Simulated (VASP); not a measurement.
# LaBi (Fm-3m) in VASP: a series of runs, part 2 of 2

VASP 6.6.1. Earlier steps stand in the parts before.

### Step 5. Relaxation of cell and atoms, LDA

This run uses another cell than the first one, of 34.40 Å³/atom, 0.973 times its volume.

INCAR reads:

```
PREC = Accurate
ENCUT = 600
EDIFF = 1E-7
ISMEAR = 1
SIGMA = 0.1
LREAL = F
LASPH = T
NELM = 80
ALGO = Normal
ISIF = 3
LWAVE = F
LCHARG = F
IBRION = 2
NSW = 90
EDIFFG = -0.005
```

KPOINTS reads:

```
Automatic mesh
0
Gamma
  10 10 10
```

POSCAR reads:

```
LaBi                                    
1.0
    0.0000000000      3.2521456003      3.2521456003
    3.2521456003     -0.0000000000      3.2521456003
    3.2521456003      3.2521456003     -0.0000000000
  La              Bi            
     1     1
Direct
     0.0000000000000000    0.0000000000000000    0.0000000000000000
     0.5000000000000000    0.5000000000000000    0.5000000000000000
```

Potentials or basis: VASP PAW LDA potentials, release 64 (La, Bi_d).

Command:

```console
$ cat potpaw_LDA.64/La/POTCAR potpaw_LDA.64/Bi_d/POTCAR > POTCAR
$ mpirun -np 1 vasp_std > vasp.out
```

OUTCAR:

```text
PREC = Accurate
   ENCUT = 600
   EDIFF = 1E-7
   ISMEAR = 1
   LREAL = F
   LASPH = T
   NELM = 80
   ISIF = 3
   IBRION = 2
   NSW = 90
   EDIFFG = -0.005

 ion  position               nearest neighbor table
   1  0.000  0.000  0.000-   2 3.25   2 3.25   2 3.25   2 3.25   2 3.25   2 3.25
   2  0.500  0.500  0.500-   1 3.25   1 3.25   1 3.25   1 3.25   1 3.25   1 3.25

  LATTYP: Found a face centered cubic cell.
 ALAT       =     6.5042912006

  Lattice vectors:

 A1 = (   0.0000000000,   3.2521456003,   3.2521456003)
 A2 = (   3.2521456003,   0.0000000000,   3.2521456003)
 A3 = (   3.2521456003,   3.2521456003,   0.0000000000)

Analysis of symmetry for initial positions (statically):
=====================================================================
 Subroutine PRICEL returns:
 Original cell was already a primitive cell.

 Routine SETGRP: Setting up the symmetry group for a
 face centered cubic supercell.

 Subroutine GETGRP returns: Found 48 space group operations
 (whereof 48 operations were pure point group operations)
 out of a pool of 48 trial point group operations.

The static configuration has the point symmetry O_h .

Analysis of symmetry for dynamics (positions and initial velocities):
=====================================================================
 Subroutine PRICEL returns:
 Original cell was already a primitive cell.

 Routine SETGRP: Setting up the symmetry group for a
 face centered cubic supercell.

 Subroutine GETGRP returns: Found 48 space group operations
 (whereof 48 operations were pure point group operations)
 out of a pool of 48 trial point group operations.

The dynamic configuration has the point symmetry O_h .

 Subroutine INISYM returns: Found 48 space group operations
 (whereof 48 operations are pure point group operations),
 and found     1 'primitive' translations

----------------------------------------------------------------------------------------

                                     Primitive cell
[... 108 lines left out ...]
   IALGO  =     38    algorithm
   IMIX   =      4    mixing-type and parameters
     AMIX     =   0.40;   BMIX     =  1.00
     AMIX_MAG =   1.60;   BMIX_MAG =  1.00
  volume/ion in A,a.u.               =      34.40       232.12
  Fermi-wavevector in a.u.,A,eV,Ry     =   1.183639  2.236754 19.061783  1.401002
  Thomas-Fermi vector in A             =   2.319869
   LORBIT       =      0    0 simple, 1 ext, 2 COOP (PROOUT), +10 PAW based schemes
   GGA     = CA    functional components
   LHFCALC =     F    Hartree Fock is set to
   AEXX    =    0.0000 exact exchange contribution
   IVDW    =     0    specifies the selected vdW correction
   LEPSILON=     F    determine dielectric tensor
   LRPA    =     F    only Hartree local field effects (RPA)
 conjugate gradient relaxation of ions
 non-spin polarized calculation
 Methfessel and Paxton  Order N= 1 SIGMA  =   0.10
  energy-cutoff  :      600.00
  volume of cell :       68.79
 maximum number of plane-waves:      2332
 NGX is ok and might be reduce to    40
   NGX = 19   NGY = 19   NGZ = 19

 number of electron      26.0000001 magnetization

 Free energy of the ion-electron system (eV)
  ---------------------------------------------------
  ext. energy  EPLUGINS =         0.00000000
  ---------------------------------------------------
  free energy    TOTEN  =       -12.29657327 eV

  energy without entropy =      -12.29648664  energy(sigma->0) =      -12.29654439

 E-fermi :   7.0016     XC(G=0):  -9.9373

 val. band max:        6.8980065204   @ k =   0.1000   0.0000   0.0000
 cond. band min:       7.0094190944   @ k =   0.1000   0.1000   0.0000
 fundamental gap:      0.1114125740
 Fermi energy:         7.0015581674

 k-point     1 :       0.0000    0.0000    0.0000
  band No.  band energies     occupation
      1     -25.4901      2.00000
      2     -14.6695      2.00000
      3     -14.6695      2.00000
      4     -14.6112      2.00000
      5     -14.6112      2.00000
      6     -14.6112      2.00000
[... 457 lines left out ...]
      4     -14.6142      2.00000
      5     -14.6016      2.00000
      6     -14.6011      2.00000
[... 9 lines left out ...]
     16       8.9145     -0.00000
     17       8.9525     -0.00000

 [... further k-points ...]
[... 5 lines left out ...]
  --------------------------------------------------------------------------------------
  -------------------------------------------------------------------------------------
  Total       -0.0043343     -0.0043343     -0.0043343     -0.0000000     -0.0000000     -0.0000000
  in kB       -0.1009454     -0.1009454     -0.1009454     -0.0000000     -0.0000000     -0.0000000
  external PRESSURE =      -0.1009454 kB  Pullay stress =       0.0000000 kB

 VOLUME and BASIS-vectors are now :
 -----------------------------------------------------------------------------
  energy-cutoff  :      600.00
  volume of cell :       68.79
      direct lattice vectors                 reciprocal lattice vectors
     0.000000000  3.252145600  3.252145600    -0.153744654  0.153744654  0.153744654
     3.252145600  0.000000000  3.252145600     0.153744654 -0.153744654  0.153744654
     3.252145600  3.252145600  0.000000000     0.153744654  0.153744654 -0.153744654

 POSITION                                       TOTAL-FORCE (eV/Angst)
 -----------------------------------------------------------------------------------
      0.00000      0.00000      0.00000        -0.000000      0.000000     -0.000000
      3.25215      3.25215      3.25215         0.000000     -0.000000      0.000000
 -----------------------------------------------------------------------------------
    total drift:                                0.000000     -0.000000      0.000000

  FREE ENERGIE OF THE ION-ELECTRON SYSTEM (eV)
  ---------------------------------------------------
  free  energy   TOTEN  =       -12.2965732688 eV

  energy  without entropy=      -12.2964866354  energy(sigma->0) =      -12.29654439

 reached required accuracy - stopping structural energy minimisation
```

OSZICAR:

```text
N       E                     dE             d eps       ncg     rms          rms(c)
DAV:   1     0.279028803490E+03    0.27903E+03   -0.12469E+04  1606   0.242E+03
DAV:   2     0.207432168534E+02   -0.25829E+03   -0.25543E+03  2206   0.409E+02
DAV:   3    -0.107607403393E+02   -0.31504E+02   -0.30747E+02  2318   0.191E+02
DAV:   4    -0.123334184982E+02   -0.15727E+01   -0.15712E+01  3079   0.373E+01
DAV:   5    -0.123963453145E+02   -0.62927E-01   -0.62916E-01  2116   0.578E+00    0.297E+00
DAV:   6    -0.123264734135E+02    0.69872E-01   -0.15723E-01  3172   0.361E+00    0.168E+00
DAV:   7    -0.122967697679E+02    0.29704E-01   -0.67939E-02  2444   0.276E+00    0.363E-01
DAV:   8    -0.122966582352E+02    0.11153E-03   -0.24803E-03  2972   0.498E-01    0.131E-01
DAV:   9    -0.122965657601E+02    0.92475E-04   -0.56401E-04  2372   0.226E-01    0.184E-02
DAV:  10    -0.122965715805E+02   -0.58204E-05   -0.50699E-05  2948   0.699E-02    0.813E-03
DAV:  11    -0.122965732526E+02   -0.16721E-05   -0.33094E-06  2404   0.145E-02    0.155E-03
DAV:  12    -0.122965732688E+02   -0.16244E-07   -0.20580E-07  1940   0.516E-03
   1 F= -.12296573E+02 E0= -.12296544E+02  d E =-.122966E+02
```

CONTCAR:

```text
LaBi
   1.00000000000000
     0.0000000000000000    3.2521456003000000    3.2521456003000000
     3.2521456003000000    0.0000000000000000    3.2521456003000000
     3.2521456003000000    3.2521456003000000    0.0000000000000000
  La              Bi
     1     1
Direct
     0.0000000000000000    0.0000000000000000    0.0000000000000000
     0.5000000000000000    0.5000000000000000    0.5000000000000000

  0.00000000E+00  0.00000000E+00  0.00000000E+00
  0.00000000E+00  0.00000000E+00  0.00000000E+00
```

Run time: 60 s. Hardware: 1 thread of Intel Xeon Platinum 8559C (Emerald Rapids), shared host; peak memory 0.26 GiB.

What came out:

- Free energy: -12.2966 eV
- Pressure after relaxing: 0.0 GPa
- Band gap on the k mesh: none (metal or under the smearing width)

Final structure:
```
La Bi
1.0
     0.00000    3.25215    3.25215
     3.25215    0.00000    3.25215
     3.25215    3.25215    0.00000
La Bi
1 1
Direct
  0.00000 0.00000 0.00000
  0.50000 0.50000 0.50000
```

Caveat: the relaxation stopped at its first step, so nothing moved; spin-orbit coupling is left out, which moves the levels of the heavy elements.
